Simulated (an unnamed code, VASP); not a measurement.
# Cross-check of SrLa2S4 (I-42d) between VASP and the unnamed code

Aim: how closely do two programs agree when they are given the same cell, functional and k mesh? The cell is taken from a series of runs on this material, whose earlier steps may have relaxed, scaled, displaced or heated it; both programs get it as it stands.

Program: the unnamed code. Level of theory: plane waves, with VASP 6.6.1 beside it; PBEsol. Results are calculated unless marked as measured.

**1. The structure**

The structure is tetragonal, space group I-42d (No. 122). The conventional cell has a = 8.823 Å, b = 8.823 Å, c = 8.786 Å, α = 90.00°, β = 90.00°, γ = 90.00°. Nearest to Sr lie 8 S at 2.99 to 3.18 Å. Nearest to La lie 8 S at 2.91 to 3.15 Å. S has 4 La at 2.91 to 3.15 Å and 2 Sr at 2.99 to 3.18 Å nearest. Farther neighbours and most contacts between anions are not listed.

**2. VASP: relaxation of cell and atoms, PBEsol**

The relaxed volume is the usual yardstick between codes: in a stiff, nearly cubic crystal its relative difference is about their pressure difference at one cell divided by the bulk modulus.

Lines of VASP's logs that name or quote its potential files are left out.

Contents of INCAR:

```
SYSTEM = SrLa2S4
PREC = Accurate
ENCUT = 500
EDIFF = 1E-07
NELM = 200
ISMEAR = 0
SIGMA = 0.01
LREAL = .FALSE.
ALGO = Normal
GGA = PS
NBANDS = 70
LASPH = .TRUE.
LORBIT = 11
LWAVE = .FALSE.
LCHARG = .FALSE.
ISIF = 3
IBRION = 2
NSW = 80
EDIFFG = -0.005
GGA_COMPAT = .FALSE.
NELMIN = 4
EFERMI = MIDGAP
LMAXMIX = 6
KPAR = 4
```

Contents of POSCAR:

```
SrLa2S4
1.0
   -4.4115460000      4.4115460000      4.3928180000
    4.4115460000     -4.4115460000      4.3928180000
    4.4115460000      4.4115460000     -4.3928180000
Sr La S
2 4 8
Direct
    0.5000000000      0.5000000000      0.0000000000
    0.2500000000      0.7500000000      0.5000000000
    0.0044427169      0.6250000000      0.8794427169
    0.8750000000      0.9955572831      0.6205572831
    0.7455572831      0.1250000000      0.1205572831
    0.3750000000      0.2544427169      0.3794427169
    0.1178800658      0.3669628420      0.1003029040
    0.7675771617      0.5166599380      0.3996970960
    0.6330371580      0.7333400620      0.7509172238
    0.4833400620      0.8830371580      0.2509172238
    0.2666599380      0.0175771617      0.8996970960
    0.9824228382      0.8821199342      0.2490827762
    0.6321199342      0.2324228382      0.7490827762
    0.1169628420      0.3678800658      0.6003029040
```

Contents of KPOINTS:

```
Automatic mesh
0
Gamma
5 5 5
0 0 0
```

PAW data sets: Sr_sv, La and S (PBE family, release 64).

Command:

```console
mpirun -np 4 vasp_std
```

Numbers of over 12 decimals in the logs are rounded to 6 here.

What it wrote:

```text
[banner, memory and clock lines left out]
running    4 mpi-ranks, on    1 nodes
 distrk:  each k-point on    1 cores,    4 groups
 distr:  one band on    1 cores,    1 groups

 POSCAR found type information on POSCAR SrLaS
 POSCAR found :  3 types and      14 ions
|                                                                             |
|               ----> ADVICE to this user running VASP <----                  |
|                                                                             |
|     You enforced a specific xc type in the INCAR file but a different       |
|     [... a line on the potential file left out ...]
|     I HOPE YOU KNOW WHAT YOU ARE DOING!                                     |
|                                                                             |

 LDA part: xc-table for (Slater+PW92), standard interpolation
 POSCAR, INCAR and KPOINTS ok, starting setup
 FFT: planning ... GRIDC
 FFT: planning ... GRID_SOFT
 FFT: planning ... GRID
 WAVECAR not read
 entering main loop
       N       E                     dE             d eps       ncg     rms          rms(c)
DAV:   1     0.139479487970E+04    0.13948E+04   -0.40231E+04  2528   0.197E+03
DAV:   2     0.328107494975E+03   -0.10667E+04   -0.10038E+04  3056   0.423E+02
DAV:   3    -0.153781713274E+02   -0.34349E+03   -0.33182E+03  4024   0.237E+02
DAV:   4    -0.855028921154E+02   -0.70125E+02   -0.67835E+02  4220   0.108E+02
DAV:   5    -0.920035594071E+02   -0.65007E+01   -0.64471E+01  4776   0.384E+01    0.266E+01
DAV:   6    -0.911475740766E+02    0.85599E+00   -0.14083E+01  4608   0.182E+01    0.173E+01
DAV:   7    -0.913178185540E+02   -0.17024E+00   -0.38536E+00  4656   0.906E+00    0.467E+00
DAV:   8    -0.913535737480E+02   -0.35755E-01   -0.10902E+00  4632   0.526E+00    0.102E+00
DAV:   9    -0.913563650352E+02   -0.27913E-02   -0.20019E-01  4656   0.237E+00    0.635E-01
DAV:  10    -0.913590515447E+02   -0.26865E-02   -0.41952E-02  4776   0.112E+00    0.201E-01
DAV:  11    -0.913599109789E+02   -0.85943E-03   -0.96919E-03  4952   0.528E-01    0.139E-01
DAV:  12    -0.913601981212E+02   -0.28714E-03   -0.27121E-03  5032   0.257E-01    0.793E-02
DAV:  13    -0.913603614492E+02   -0.16333E-03   -0.12745E-03  4648   0.150E-01    0.337E-02
DAV:  14    -0.913603947126E+02   -0.33263E-04   -0.44737E-04  4840   0.105E-01    0.317E-02
DAV:  15    -0.913604409343E+02   -0.46222E-04   -0.32477E-04  4592   0.696E-02    0.265E-02
DAV:  16    -0.913604535355E+02   -0.12601E-04   -0.94421E-05  5040   0.432E-02    0.133E-02
DAV:  17    -0.913604564040E+02   -0.28685E-05   -0.28204E-05  4584   0.221E-02    0.777E-03
DAV:  18    -0.913604585426E+02   -0.21386E-05   -0.12601E-05  4736   0.162E-02    0.425E-03
DAV:  19    -0.913604592700E+02   -0.72736E-06   -0.36497E-06  2640   0.750E-03    0.215E-03
DAV:  20    -0.913604595887E+02   -0.31869E-06   -0.14479E-06  2496   0.549E-03    0.183E-03
DAV:  21    -0.913604599802E+02   -0.39158E-06   -0.10088E-06  2744   0.498E-03    0.103E-03
DAV:  22    -0.913604599265E+02    0.53697E-07   -0.25097E-07  2440   0.450E-03
   1 F= -.91360460E+02 E0= -.91360460E+02  d E =-.913605E+02
[... from here on, the cycles between the ionic steps are left out ...]
   4 F= -.91504562E+02 E0= -.91504562E+02  d E =-.775350E-02
   5 F= -.91515518E+02 E0= -.91515518E+02  d E =-.187094E-01
   6 F= -.91515881E+02 E0= -.91515881E+02  d E =-.190726E-01
   7 F= -.91521119E+02 E0= -.91521119E+02  d E =-.523812E-02
   8 F= -.91521299E+02 E0= -.91521299E+02  d E =-.541816E-02
   9 F= -.91521404E+02 E0= -.91521404E+02  d E =-.104912E-03
  10 F= -.91521432E+02 E0= -.91521432E+02  d E =-.132406E-03
 curvature:  -0.51 expect dE=-0.565E-04 dE for cont linesearch -0.740E-08
 trial: gam= 0.39690 g(F)=  0.551E-04 g(S)=  0.565E-04 ort = 0.205E-05 (trialstep = 0.132E+01)
 search vector abs. value=  0.158E-03
 bond charge predicted
       N       E                     dE             d eps       ncg     rms          rms(c)
DAV:   1    -0.915214310588E+02    0.62121E-06   -0.16448E-02  3130   0.404E-01    0.102E-01
DAV:   2    -0.915215592472E+02   -0.12819E-03   -0.21544E-03  4422   0.281E-01    0.763E-02
DAV:   3    -0.915215450714E+02    0.14176E-04   -0.10853E-04  4432   0.711E-02    0.452E-02
DAV:   4    -0.915215265309E+02    0.18541E-04   -0.10436E-04  3840   0.414E-02    0.239E-02
DAV:   5    -0.915215273245E+02   -0.79362E-06   -0.18501E-05  4440   0.252E-02    0.110E-02
DAV:   6    -0.915215268646E+02    0.45992E-06   -0.22040E-06  4808   0.781E-03    0.104E-02
DAV:   7    -0.915215252767E+02    0.15879E-05   -0.26866E-06  4048   0.670E-03    0.442E-03
DAV:   8    -0.915215247889E+02    0.48780E-06   -0.66020E-07  3464   0.493E-03    0.394E-03
DAV:   9    -0.915215247364E+02    0.52528E-07   -0.61735E-08  1752   0.246E-03
  11 F= -.91521525E+02 E0= -.91521525E+02  d E =-.931191E-04
 trial-energy change:   -0.000093  1 .order   -0.000093   -0.000148   -0.000037
 step:   1.7638(harm=  1.7638)  dis= 0.00144  next Energy=   -91.521531 (dE=-0.991E-04)
 reached required accuracy - stopping structural energy minimisation
```

From OUTCAR (step 2):

```text
ion  position               nearest neighbor table
   1  0.500  0.500  0.000-   8 2.99  10 2.99  13 2.99  14 2.99  12 3.18   7 3.18   9 3.18  11 3.18
                             5 4.09   6 4.09   4 4.09   3 4.09   3 4.13   6 4.13   5 4.13   4 4.13
   2  0.250  0.750  0.500-  11 2.99   9 2.99   7 2.99  12 2.99  13 3.18  14 3.18  10 3.18   8 3.18
                             4 4.09   3 4.09   6 4.09   5 4.09   6 4.13   3 4.13   4 4.13   5 4.13
   3  0.004  0.625  0.879-  11 2.91  13 2.91  12 2.95  14 2.95  10 3.14   7 3.14   9 3.15   8 3.15
                             2 4.09   1 4.09   1 4.13   2 4.13
   4  0.875  0.996  0.621-  14 2.91   9 2.91  10 2.95  11 2.95   8 3.14  12 3.14   7 3.15  13 3.15
                             2 4.09   1 4.09   1 4.13   2 4.13
   5  0.746  0.125  0.121-   7 2.91  10 2.91   9 2.95   8 2.95  11 3.14  13 3.14  14 3.15  12 3.15
                             1 4.09   2 4.09   2 4.13   1 4.13
   6  0.375  0.254  0.379-   8 2.91  12 2.91   7 2.95  13 2.95   9 3.14  14 3.14  10 3.15  11 3.15
                             1 4.09   2 4.09   2 4.13   1 4.13
   7  0.118  0.367  0.100-   5 2.91   6 2.95   2 2.99   3 3.14   4 3.15   1 3.18
   8  0.768  0.517  0.400-   6 2.91   5 2.95   1 2.99   4 3.14   3 3.15   2 3.18
   9  0.633  0.733  0.751-   4 2.91   5 2.95   2 2.99   6 3.14   3 3.15   1 3.18
  10  0.483  0.883  0.251-   5 2.91   4 2.95   1 2.99   3 3.14   6 3.15   2 3.18
  11  0.267  0.018  0.900-   3 2.91   4 2.95   2 2.99   5 3.14   6 3.15   1 3.18
  12  0.982  0.882  0.249-   6 2.91   3 2.95   2 2.99   4 3.14   5 3.15   1 3.18
  13  0.632  0.232  0.749-   3 2.91   6 2.95   1 2.99   5 3.14   4 3.15   2 3.18
  14  0.117  0.368  0.600-   4 2.91   3 2.95   1 2.99   6 3.14   5 3.15   2 3.18

  LATTYP: Found a body centered tetragonal cell.
 ALAT       =     8.8230920000
 C/A-ratio  =     0.9957547762

 Subroutine GETGRP returns: Found  8 space group operations
 (whereof  4 operations were pure point group operations)

The static configuration has the point symmetry S_4 .
 The point group associated with its full space group is D_2d.

 Found     18 irreducible k-points:

   k-points           NKPTS =     18   k-points in BZ     NKDIM =     18   number of bands    NBANDS=     70

   dimension x,y,z NGX =    56 NGY =   56 NGZ =   56
   dimension x,y,z NGXF=   112 NGYF=  112 NGZF=  112

   ENCUT  =  500.0 eV  36.75 Ry    6.06 a.u.  13.91 13.91 13.91*2*pi/ulx,y,z

   NELECT =     112.0000    total number of electrons

 k-points in reciprocal lattice and weights: Automatic mesh
   0.00000000  0.00000000  0.00000000       0.008
   0.20000000  0.00000000 -0.00000000       0.064
   0.40000000  0.00000000 -0.00000000       0.064
   0.20000000  0.20000000 -0.00000000       0.064
   0.40000000  0.20000000 -0.00000000       0.128
  -0.40000000  0.20000000  0.00000000       0.128
  -0.20000000  0.20000000  0.00000000       0.032
   0.40000000  0.40000000 -0.00000000       0.064
  -0.40000000  0.40000000  0.00000000       0.032
[...]
-0.40000000  0.40000000  0.40000000       0.032
  -0.40000000 -0.40000000  0.40000000       0.016

 average (electrostatic) potential at core
       1 -33.5374       2 -33.5374       3 -97.0124       4 -97.0124       5 -97.0124
       6 -97.0124       7 -84.2754       8 -84.2754       9 -84.2754      10 -84.2754
      11 -84.2754      12 -84.2754      13 -84.2754      14 -84.2754

 E-fermi :   6.6946

 k-point     1 :       0.0000    0.0000    0.0000
  band No.  band energies     occupation
    ...
     52       5.1036      2.00000
     53       5.1228      2.00000
     54       5.4155      2.00000
     55       5.6512      2.00000
     56       5.6512      2.00000
     57       7.7380      0.00000
     58       7.7980      0.00000
     59       7.9973      0.00000
     60       8.0004      0.00000
     61       8.0004      0.00000
    ...

 k-point     2 :       0.2000    0.0000   -0.0000
  band No.  band energies     occupation
    ...
     52       5.0242      2.00000
     53       5.1206      2.00000
     54       5.1700      2.00000
     55       5.3800      2.00000
     56       5.6339      2.00000
     57       7.9514      0.00000
     58       8.0406      0.00000
     59       8.0969      0.00000
     60       8.1734      0.00000
     61       8.2076      0.00000
    ...

 k-point     3 :       0.4000    0.0000   -0.0000
  band No.  band energies     occupation
    ...
     52       4.8319      2.00000
     53       4.9313      2.00000
     54       4.9847      2.00000
     55       5.2702      2.00000
     56       5.5602      2.00000
     57       8.1410      0.00000
     58       8.2135      0.00000
     59       8.4377      0.00000
     60       8.4841      0.00000
     61       8.5668      0.00000
    ...

  Total        0.0144029      0.0144029      0.0245728      0.0000000     -0.0000000      0.0000000
  in kB        0.0707471      0.0707471      0.1207020      0.0000000     -0.0000000      0.0000000
  external PRESSURE =       0.0873987 kB  Pullay stress =       0.0000000 kB

  energy-cutoff  :      500.00
  volume of cell :      326.18
      direct lattice vectors                 reciprocal lattice vectors
    -4.341404717  4.341404717  4.326436462     0.000000000  0.115170096  0.115568553
     4.341404717 -4.341404717  4.326436462     0.115170096  0.000000000  0.115568553
     4.341404717  4.341404717 -4.326436462     0.115170096  0.115170096  0.000000000

 POSITION                                       TOTAL-FORCE (eV/Angst)
 -----------------------------------------------------------------------------------
      4.34140      4.34140      0.00000         0.000000      0.000000     -0.000000
      4.34140      0.00000      2.16322         0.000000      0.000000     -0.000000
      6.51211      1.12342     -1.08161         0.000000     -0.000213     -0.000000
      3.21799      2.17070      5.40805         0.000213      0.000000     -0.000000
     -2.17070      3.21799      3.24483         0.000000      0.000213     -0.000000
      1.12342      2.17070      1.08161        -0.000213      0.000000     -0.000000
      1.49404     -0.66848      1.69049        -0.002731      0.000874     -0.001264
      0.66848      2.84737      3.85371        -0.000874      0.002731     -0.001264
      3.67293      2.84737      2.63595         0.000874      0.002731      0.001264
      2.84737     -0.66848      4.79916         0.002731      0.000874      0.001264
      2.84737      5.00988     -2.63595         0.002731     -0.000874     -0.001264
      0.66848      1.49404      6.96238        -0.000874     -0.002731      0.001264
      1.49404      5.00988      0.47273        -0.002731     -0.000874      0.001264
      3.67293      1.49404     -0.47273         0.000874     -0.002731     -0.001264
 -----------------------------------------------------------------------------------
    total drift:                               -0.000000     -0.000000      0.000001

  FREE ENERGIE OF THE ION-ELECTRON SYSTEM (eV)
  ---------------------------------------------------
  free  energy   TOTEN  =       -91.5215247364 eV

  energy  without entropy=      -91.5215247364  energy(sigma->0) =      -91.52152474

 reached required accuracy - stopping structural energy minimisation

 total charge
# of ion       s       p       d       f       tot
--------------------------------------------------
    1        2.008   5.758   0.239   0.000   8.005
    2        2.008   5.758   0.239   0.000   8.005
    3        2.028   5.655   0.623   0.178   8.483
    4        2.028   5.655   0.623   0.178   8.483
    5        2.028   5.655   0.623   0.178   8.483
    6        2.028   5.655   0.623   0.178   8.483
    7        1.322   2.421   0.000   0.000   3.743
    8        1.322   2.421   0.000   0.000   3.743
    9        1.322   2.421   0.000   0.000   3.743
   10        1.322   2.421   0.000   0.000   3.743
   11        1.322   2.421   0.000   0.000   3.743
   12        1.322   2.421   0.000   0.000   3.743
   13        1.322   2.421   0.000   0.000   3.743
   14        1.322   2.421   0.000   0.000   3.743
--------------------------------------------------
tot         22.701  53.502   2.968   0.713  79.884

[... 3 further parts left out ...]
```

CONTCAR:

```
SrLa2S4
   1.00000000000000
    -4.3414047170925869    4.3414047170925869    4.3264364618026141
     4.3414047170925869   -4.3414047170925869    4.3264364618026141
     4.3414047170925869    4.3414047170925869   -4.3264364618026141
  Sr              La              S
     2     4     8
Direct
     0.5000000000000000    0.5000000000000000    1.0000000000000000
     0.2500000000000000    0.7500000000000000    0.5000000000000000
     0.0043840737107301    0.6250000000000000    0.8793840737107300
     0.8750000000000000    0.9956159262892700    0.6206159262892700
     0.7456159262892700    0.1250000000000000    0.1206159262892699
     0.3750000000000000    0.2543840737107301    0.3793840737107301
     0.1183791683099308    0.3674357876948035    0.0950797112177507
     0.7732994569921783    0.5223560764770526    0.4049202887822493
     0.6325642123051965    0.7276439235229474    0.7509433806151272
     0.4776439235229472    0.8825642123051965    0.2509433806151274
     0.2723560764770528    0.0232994569921783    0.9049202887822492
     0.9767005429078199    0.8816208316900691    0.2490566193848726
     0.6316208316900691    0.2267005429078199    0.7490566193848728
     0.1174357876948035    0.3683791683099308    0.5950797112177508
```

The run keeps the 8 symmetry operations of its start, so it cannot find a distortion of lower symmetry.

[end of part 1 of 2]

[Lines on the potential files, build, host, timing and source positions are cut from VASP's logs without a mark.]

[Logs are printed without paths, hosts, clocks, repeated set-up lines and the standing remarks that a program may print on its own settings, such as how far it seeks lower states.]

[Hosts, paths, dates, database ids (printed as entryN), source tags and the programs' standing remarks are cut or masked in the printed files.]

[VASP runs that did not converge can be left out without a line of their own.]
